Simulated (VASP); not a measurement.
# TiCd (P4/nmm) in VASP: a series of runs

TiCd is run at these levels: PBEsol; tasks: single point.

Program: VASP 6.6.1. These are calculated values, not measurements. Logs are shortened: lines on timing, memory, paths and dates and some standing lists are left out, and cuts for length are marked.

### 1 The cell of the first run

The structure is tetragonal, space group P4/nmm (No. 129). Conventional cell: a = 2.904 Å, b = 2.904 Å, c = 8.954 Å, α = 90.00°, β = 90.00°, γ = 90.00°. Within 3.7 Å of Ti (site symmetry 4mm) lie 8 Ti at 2.82 to 2.90 Å and 4 Cd at 3.12 Å. Cd (site symmetry 4mm) has 8 Cd at 2.90 to 3.10 Å and 4 Ti at 3.12 Å within 3.8 Å.

### 2 Single point, PBEsol

The input, INCAR:

```
PREC = Accurate ; ENCUT = 500
EDIFF = 1E-6 ; ISMEAR = 0
SIGMA = 0.1 ; LREAL = False
LASPH = True ; NELM = 120
ALGO = Normal ; ISIF = 2
LWAVE = False ; LCHARG = False
GGA = PS ; NBANDS = 32
GGA_COMPAT = False
```

The input, KPOINTS:

```
regular mesh
0
Gamma
  6 6 2
```

The input, POSCAR:

```
TiCd
1.0
    2.9040000000      0.0000000000      0.0000000000
    0.0000000000      2.9040000000      0.0000000000
    0.0000000000      0.0000000000      8.9540000000
Ti Cd
2 2
Direct
    0.0000000000      0.5000000000      0.6080000000
    0.5000000000      0.0000000000      0.3920000000
    0.0000000000      0.5000000000      0.1300000000
    0.5000000000      0.0000000000      0.8700000000
```

Potentials or basis: VASP PAW PBE potentials, release 64 (Ti_sv, Cd).

Launch:

```
> cat potpaw_PBE.64/Ti_sv/POTCAR potpaw_PBE.64/Cd/POTCAR > POTCAR
> mpirun -np 1 vasp_std > vasp.out
```

OUTCAR:

```text
PREC = Accurate
   ENCUT = 500
   EDIFF = 1E-6
   ISMEAR = 0
   LREAL = False
   LASPH = True
   NELM = 120
   ISIF = 2
   GGA = PS

 ion  position               nearest neighbor table
   1  0.000  0.500  0.608-   2 2.82   2 2.82   2 2.82   2 2.82   4 3.12   4 3.12   4 3.12   4 3.12

   2  0.500  0.000  0.392-   1 2.82   1 2.82   1 2.82   1 2.82   3 3.12   3 3.12   3 3.12   3 3.12

   3  0.000  0.500  0.130-   4 3.10   4 3.10   4 3.10   4 3.10   2 3.12   2 3.12   2 3.12   2 3.12

   4  0.500  0.000  0.870-   3 3.10   3 3.10   3 3.10   3 3.10   1 3.12   1 3.12   1 3.12   1 3.12

  LATTYP: Found a simple tetragonal cell.
 ALAT       =     2.9040000000
 C/A-ratio  =     3.0833333333

  Lattice vectors:

 A1 = (   2.9040000000,   0.0000000000,   0.0000000000)
 A2 = (   0.0000000000,   2.9040000000,   0.0000000000)
 A3 = (   0.0000000000,   0.0000000000,   8.9540000000)

Analysis of symmetry for initial positions (statically):
=====================================================================
 Subroutine PRICEL returns:
 Original cell was already a primitive cell.

 Routine SETGRP: Setting up the symmetry group for a
 simple tetragonal supercell.

 Subroutine GETGRP returns: Found 16 space group operations
 (whereof  8 operations were pure point group operations)
 out of a pool of 16 trial point group operations.

The static configuration has the point symmetry D_2d.
 The point group associated with its full space group is D_4h.

Analysis of symmetry for dynamics (positions and initial velocities):
=====================================================================
 Subroutine PRICEL returns:
 Original cell was already a primitive cell.

 Routine SETGRP: Setting up the symmetry group for a
 simple tetragonal supercell.

 Subroutine GETGRP returns: Found 16 space group operations
 (whereof  8 operations were pure point group operations)
 out of a pool of 16 trial point group operations.

The dynamic configuration has the point symmetry D_2d.
 The point group associated with its full space group is D_4h.

 Subroutine INISYM returns: Found 16 space group operations
 (whereof  8 operations are pure point group operations),
 and found     1 'primitive' translations

----------------------------------------------------------------------------------------

                                     Primitive cell

  volume of cell :      75.5110

  direct lattice vectors                    reciprocal lattice vectors
     2.904000000  0.000000000  0.000000000     0.344352617  0.000000000  0.000000000
     0.000000000  2.904000000  0.000000000     0.000000000  0.344352617  0.000000000
     0.000000000  0.000000000  8.954000000     0.000000000  0.000000000  0.111681930

  length of vectors
     2.904000000  2.904000000  8.954000000     0.344352617  0.344352617  0.111681930

  position of ions in fractional coordinates (direct lattice)
     0.000000000  0.500000000  0.608000000
     0.500000000  0.000000000  0.392000000
     0.000000000  0.500000000  0.130000000
     0.500000000  0.000000000  0.870000000

  ion indices of the primitive-cell ions
   primitive index   ion index
                 1           1
                 2           2
                 3           3
                 4           4

----------------------------------------------------------------------------------------

 KPOINTS: regular mesh

Automatic generation of k-mesh.
 Grid dimensions read from file:
 generate k-points for:    6    6    2

 Generating k-lattice:

  Cartesian coordinates                     Fractional coordinates (reciprocal lattice)
     0.057392103  0.000000000  0.000000000     0.166666667  0.000000000  0.000000000
     0.000000000  0.057392103  0.000000000     0.000000000  0.166666667  0.000000000
     0.000000000  0.000000000  0.055840965     0.000000000  0.000000000  0.500000000

  Length of vectors
     0.057392103  0.057392103  0.055840965

  Shift w.r.t. Gamma in fractional coordinates (k-lattice)
     0.000000000  0.000000000  0.000000000

 Subroutine IBZKPT returns following result:
 ===========================================

 Found     20 irreducible k-points:

 Following reciprocal coordinates:
            Coordinates               Weight
  0.000000  0.000000  0.000000      1.000000
  0.166667  0.000000  0.000000      4.000000
  0.333333  0.000000  0.000000      4.000000
  0.500000  0.000000  0.000000      2.000000
  0.166667  0.166667  0.000000      4.000000
  0.333333  0.166667  0.000000      8.000000
[... 12 lines left out ...]
  0.500000  0.333333  0.500000      4.000000
  0.500000  0.500000  0.500000      1.000000
   k-points           NKPTS =     20   k-points in BZ     NKDIM =     20   number of bands    NBANDS=     32
   number of dos      NEDOS =    301   number of ions     NIONS =      4
   total plane-waves  NPLWV =  40320
   dimension x,y,z NGX =    24 NGY =   24 NGZ =   70
   dimension x,y,z NGXF=    48 NGYF=   48 NGZF=  140
   ions per type =               2   2
   NGX,Y,Z   is equivalent  to a cutoff of  13.74, 13.74, 13.00 a.u.
   NGXF,Y,Z  is equivalent  to a cutoff of  27.48, 27.48, 25.99 a.u.
 SYSTEM =  unknown system
   PREC   = accura    normal or accurate (medium, high low for compatibility)
   ISTART =      0    job   : 0-new  1-cont  2-samecut
   ICHARG =      2    charge: 1-file 2-atom 10-const
   ISPIN  =      1    spin polarized calculation?
   LNONCOLLINEAR =      F non collinear calculations
   LSORBIT =      F    spin-orbit coupling
   LASPH  =      T    aspherical Exc in radial PAW
   ENCUT  =  500.0 eV  36.75 Ry    6.06 a.u.   5.29  5.29 16.33*2*pi/ulx,y,z
   NELM   =    120;   NELMIN=  2; NELMDL= -5     # of ELM steps
   EDIFF  = 0.1E-05   stopping-criterion for ELM
   LREAL  =      F    real-space projection
   EDIFFG = 0.1E-04   stopping-criterion for IOM
   NSW    =      0    number of steps for IOM
   IBRION =     -1    ionic relax: 0-MD 1-quasi-New 2-CG
   NFREE  =      0    steps in history (QN), initial steepest desc. (CG)
   ISIF   =      2    stress and relaxation
   ISYM   =      2    0-nonsym 1-usesym 2-fastsym
   POTIM  = 0.5000    time-step for ionic-motion
   TEBEG  =    0.0;   TEEND  =   0.0 temperature during run
   PSTRESS=    0.0 pullay stress
   NELECT =      48.0000    total number of electrons
   NUPDOWN=      -1.0000    fix difference up-down
   EMIN   =  10.00;   EMAX   =-10.00  energy-range for DOS
   EFERMI =   0.00;   METHOD = LEGACY
   ISMEAR =     0;   SIGMA  =   0.10  broadening in eV -4-tet -1-fermi 0-gaus
   EFERMI_NEDOS =   21; number of points for ismear=-14 and -15
   IALGO  =     38    algorithm
   IMIX   =      4    mixing-type and parameters
     AMIX     =   0.40;   BMIX     =  1.00
     AMIX_MAG =   1.60;   BMIX_MAG =  1.00
  volume/ion in A,a.u.               =      18.88       127.39
  Fermi-wavevector in a.u.,A,eV,Ry     =   1.407619  2.660014 26.958467  1.981391
  Thomas-Fermi vector in A             =   2.529860
   LORBIT       =      0    0 simple, 1 ext, 2 COOP (PROOUT), +10 PAW based schemes
   GGA     = PS    functional components
   LHFCALC =     F    Hartree Fock is set to
   AEXX    =    0.0000 exact exchange contribution
   IVDW    =     0    specifies the selected vdW correction
   LEPSILON=     F    determine dielectric tensor
   LRPA    =     F    only Hartree local field effects (RPA)
 non-spin polarized calculation
 Gauss-broadening in eV      SIGMA  =   0.10
  energy-cutoff  :      500.00
  volume of cell :       75.51
 maximum number of plane-waves:      1936
 NGX is ok and might be reduce to    24
   NGX = 11   NGY = 11   NGZ = 33

 number of electron      48.0000003 magnetization

 Free energy of the ion-electron system (eV)
  ---------------------------------------------------
  ext. energy  EPLUGINS =         0.00000000
  ---------------------------------------------------
  free energy    TOTEN  =       -19.37718071 eV

  energy without entropy =      -19.35181441  energy(sigma->0) =      -19.36449756

 E-fermi :   5.6224     XC(G=0): -11.5784

 val. band max:        5.5988348975   @ k =   0.3333   0.1667   0.5000
 cond. band min:       5.6261297677   @ k =   0.3333   0.0000   0.0000
 fundamental gap:      0.0272948702
 Fermi energy:         5.6223680987

 k-point     1 :       0.0000    0.0000    0.0000
  band No.  band energies     occupation
      1     -51.2578      2.00000
      2     -51.1439      2.00000
      3     -27.7319      2.00000
      4     -27.4411      2.00000
      5     -27.4411      2.00000
      6     -27.3584      2.00000
[... 24 lines left out ...]
     31       8.2328      0.00000
     32       8.6023      0.00000

 k-point     2 :       0.1667    0.0000    0.0000
  band No.  band energies     occupation
      1     -51.2398      2.00000
      2     -51.1410      2.00000
      3     -27.7206      2.00000
      4     -27.5644      2.00000
      5     -27.4222      2.00000
      6     -27.3561      2.00000
[... 24 lines left out ...]
     31       8.4629      0.00000
     32       9.0842      0.00000

 k-point     3 :       0.3333    0.0000    0.0000
  band No.  band energies     occupation
      1     -51.1980      2.00000
      2     -51.1407      2.00000
      3     -27.7549      2.00000
      4     -27.7466      2.00000
      5     -27.4448      2.00000
      6     -27.3762      2.00000
[... 24 lines left out ...]
     31       8.0455      0.00000
     32       8.4738      0.00000

 k-point     4 :       0.5000    0.0000    0.0000
  band No.  band energies     occupation
      1     -51.1588      2.00000
      2     -51.1588      2.00000
      3     -27.8215      2.00000
      4     -27.8215      2.00000
      5     -27.4037      2.00000
      6     -27.4037      2.00000
[... 24 lines left out ...]
     31       8.2465      0.00000
     32       8.2465      0.00000

 k-point     5 :       0.1667    0.1667    0.0000
  band No.  band energies     occupation
      1     -51.2228      2.00000
      2     -51.1371      2.00000
      3     -27.7073      2.00000
      4     -27.5475      2.00000
      5     -27.5345      2.00000
      6     -27.3756      2.00000
[... 444 lines left out ...]
     31       8.9474      0.00000
     32       8.9474      0.00000

 k-point    18 :       0.3333    0.3333    0.5000
  band No.  band energies     occupation
      1     -51.1528      2.00000
      2     -51.1240      2.00000
      3     -27.7416      2.00000
      4     -27.7180      2.00000
      5     -27.5977      2.00000
      6     -27.4755      2.00000
[... 24 lines left out ...]
     31       9.1635      0.00000
     32       9.2521      0.00000

 k-point    19 :       0.5000    0.3333    0.5000
  band No.  band energies     occupation
      1     -51.1281      2.00000
      2     -51.1281      2.00000
      3     -27.7823      2.00000
      4     -27.7823      2.00000
      5     -27.5391      2.00000
      6     -27.5391      2.00000
[... 24 lines left out ...]
     31       8.9955      0.00000
     32       8.9955      0.00000

 k-point    20 :       0.5000    0.5000    0.5000
  band No.  band energies     occupation
      1     -51.1178      2.00000
      2     -51.1178      2.00000
      3     -27.8082      2.00000
      4     -27.8082      2.00000
      5     -27.5411      2.00000
      6     -27.5411      2.00000
[... 24 lines left out ...]
     31       9.0812      0.00000
     32       9.0813      0.00000

------------------------ aborting loop because EDIFF is reached ----------------------------------------

  FORCE on cell =-STRESS in cart. coord.  units (eV):
  Direction    XX          YY          ZZ          XY          YZ          ZX
  --------------------------------------------------------------------------------------
  -------------------------------------------------------------------------------------
  Total       -1.7146419     -1.7146419     -0.9685548      0.0000000     -0.0000000      0.0000000
  in kB      -36.3809214    -36.3809214    -20.5505987      0.0000000     -0.0000000      0.0000000
  external PRESSURE =     -31.1041472 kB  Pullay stress =       0.0000000 kB

 VOLUME and BASIS-vectors are now :
 -----------------------------------------------------------------------------
  energy-cutoff  :      500.00
  volume of cell :       75.51
      direct lattice vectors                 reciprocal lattice vectors
     2.904000000  0.000000000  0.000000000     0.344352617  0.000000000  0.000000000
     0.000000000  2.904000000  0.000000000     0.000000000  0.344352617  0.000000000
     0.000000000  0.000000000  8.954000000     0.000000000  0.000000000  0.111681930

 POSITION                                       TOTAL-FORCE (eV/Angst)
 -----------------------------------------------------------------------------------
      0.00000      1.45200      5.44403         0.000000      0.000000      0.173100
      1.45200      0.00000      3.50997         0.000000      0.000000     -0.173100
      0.00000      1.45200      1.16402        -0.000000      0.000000      0.243081
      1.45200      0.00000      7.78998         0.000000      0.000000     -0.243081
 -----------------------------------------------------------------------------------
    total drift:                                0.000000      0.000000      0.000000

  FREE ENERGIE OF THE ION-ELECTRON SYSTEM (eV)
  ---------------------------------------------------
  free  energy   TOTEN  =       -19.3771807131 eV

  energy  without entropy=      -19.3518144066  energy(sigma->0) =      -19.36449756
```

Run time: 43 s. Hardware: 1 thread of Intel Xeon 8259CL, shared host; peak memory 0.21 GiB.

What came out:

| Item | Value |
| --- | --- |
| Free energy | -19.3772 eV |
| Pressure | -3.1 GPa |
| Largest force | 0.243 eV/Å |
| Band gap on the k mesh | zero (bands 24 and 25 overlap by 0.68 eV) |

Forces on the atoms (eV/Å):
```
Ti   0.000  0.000  0.173
Ti   0.000  0.000 -0.173
Cd   0.000  0.000  0.243
Cd   0.000  0.000 -0.243
```

Levels at points of the mesh, in eV from the Fermi level:
| k point | band 22 | band 23 | band 24 | band 25 | band 26 | band 27 |
| --- | --- | --- | --- | --- | --- | --- |
| (0.00, 0.00, 0.00) | -2.12 | -1.63 | -0.53 | -0.09 | 1.02 | 1.02 |
| (0.50, 0.00, 0.00) | -2.52 | -1.21 | -1.21 | 0.13 | 0.13 | 0.84 |
| (0.50, 0.50, 0.00) | -1.54 | 0.59 | 0.59 | 0.61 | 0.61 | 1.91 |
| (0.00, 0.00, 0.50) | -2.97 | -1.63 | -1.08 | -0.09 | 1.03 | 1.03 |
| (0.50, 0.00, 0.50) | -2.17 | -1.72 | -1.72 | 0.16 | 0.16 | 0.84 |
| (0.50, 0.50, 0.50) | -1.35 | -0.45 | -0.45 | 1.87 | 1.87 | 2.47 |

Caveat: the k points lie up to 0.36 Å⁻¹ apart, too coarse for converged energies and pressures of a metal; the PAW data sets were made with another functional, which shifts forces and pressure a little.

### 3 Single point, PBEsol

This run uses another cell than the first one, of 18.19 Å³/atom.

The input, INCAR:

```
SYSTEM = TiCd
PREC = Accurate
ENCUT = 500
EDIFF = 1E-6
ISMEAR = 0
SIGMA = 0.1
LREAL = .FALSE.
LASPH = .TRUE.
NELM = 120
ALGO = Normal
ISIF = 2
LWAVE = .FALSE.
LCHARG = .TRUE.
GGA = PS
LELF = .TRUE.
LVHAR = .TRUE.
NBANDS = 32
GGA_COMPAT = .FALSE.
```

The input, KPOINTS:

```
Automatic mesh
0
G
  14 14 6
  0 0 0
```

The input, POSCAR:

```
TiCd
1.0
    2.8571099390      0.0000000000      0.0000000000
    0.0000000000      2.8571099390      0.0000000000
    0.0000000000      0.0000000000      8.9114143211
Ti Cd
2 2
Direct
    0.0000000000      0.5000000000      0.6096527045
    0.5000000000      0.0000000000      0.3903472955
    0.0000000000      0.5000000000      0.1334642096
    0.5000000000      0.0000000000      0.8665357904
```

Potentials or basis: VASP PAW PBE potentials, release 64 (Ti_sv, Cd).

Launch:

```
> cat potpaw_PBE.64/Ti_sv/POTCAR potpaw_PBE.64/Cd/POTCAR > POTCAR
> mpirun -np 1 vasp_std > vasp.out
```

It took 5.4 min on 1 thread of Intel Xeon 8259CL, shared host; peak memory 0.39 GiB.

The run converged. Its results:

* Free energy: -19.4262 eV
* Pressure: 0.3 GPa
* Largest force: 0.028 eV/Å
* Band gap on the k mesh: zero (bands 24 and 25 overlap by 0.88 eV)

Forces on the atoms (eV/Å):
```
Ti   0.000  0.000 -0.028
Ti   0.000  0.000  0.028
Cd   0.000  0.000  0.010
Cd   0.000  0.000 -0.010
```

Levels at points of the mesh, in eV from the Fermi level:
| k point | band 20 | band 21 | band 22 | band 23 | band 24 | band 25 | band 26 | band 27 | band 28 | band 29 |
| --- | --- | --- | --- | --- | --- | --- | --- | --- | --- | --- |
| (0.00, 0.00, 0.00) | -6.06 | -4.98 | -2.01 | -1.51 | -0.37 | -0.03 | 1.29 | 1.29 | 2.01 | 2.62 |
| (0.50, 0.00, 0.00) | -3.25 | -2.41 | -2.41 | -1.00 | -1.00 | 0.26 | 0.26 | 1.12 | 1.12 | 1.77 |
| (0.50, 0.50, 0.00) | -2.23 | -1.42 | -1.42 | 0.76 | 0.76 | 0.96 | 0.96 | 2.16 | 2.16 | 3.83 |
| (0.00, 0.00, 0.50) | -6.76 | -3.45 | -2.80 | -1.51 | -0.94 | -0.03 | 1.30 | 1.30 | 1.94 | 2.62 |
| (0.50, 0.00, 0.50) | -3.33 | -2.01 | -2.01 | -1.53 | -1.53 | 0.27 | 0.27 | 1.12 | 1.12 | 2.60 |
| (0.50, 0.50, 0.50) | -2.23 | -1.22 | -1.22 | -0.24 | -0.24 | 2.14 | 2.14 | 2.76 | 2.76 | 3.13 |

Caveat: the PAW data sets were made with another functional, which shifts forces and pressure a little.

The gap in the log of VASP goes by the Fermi energy; the results here count the filled bands.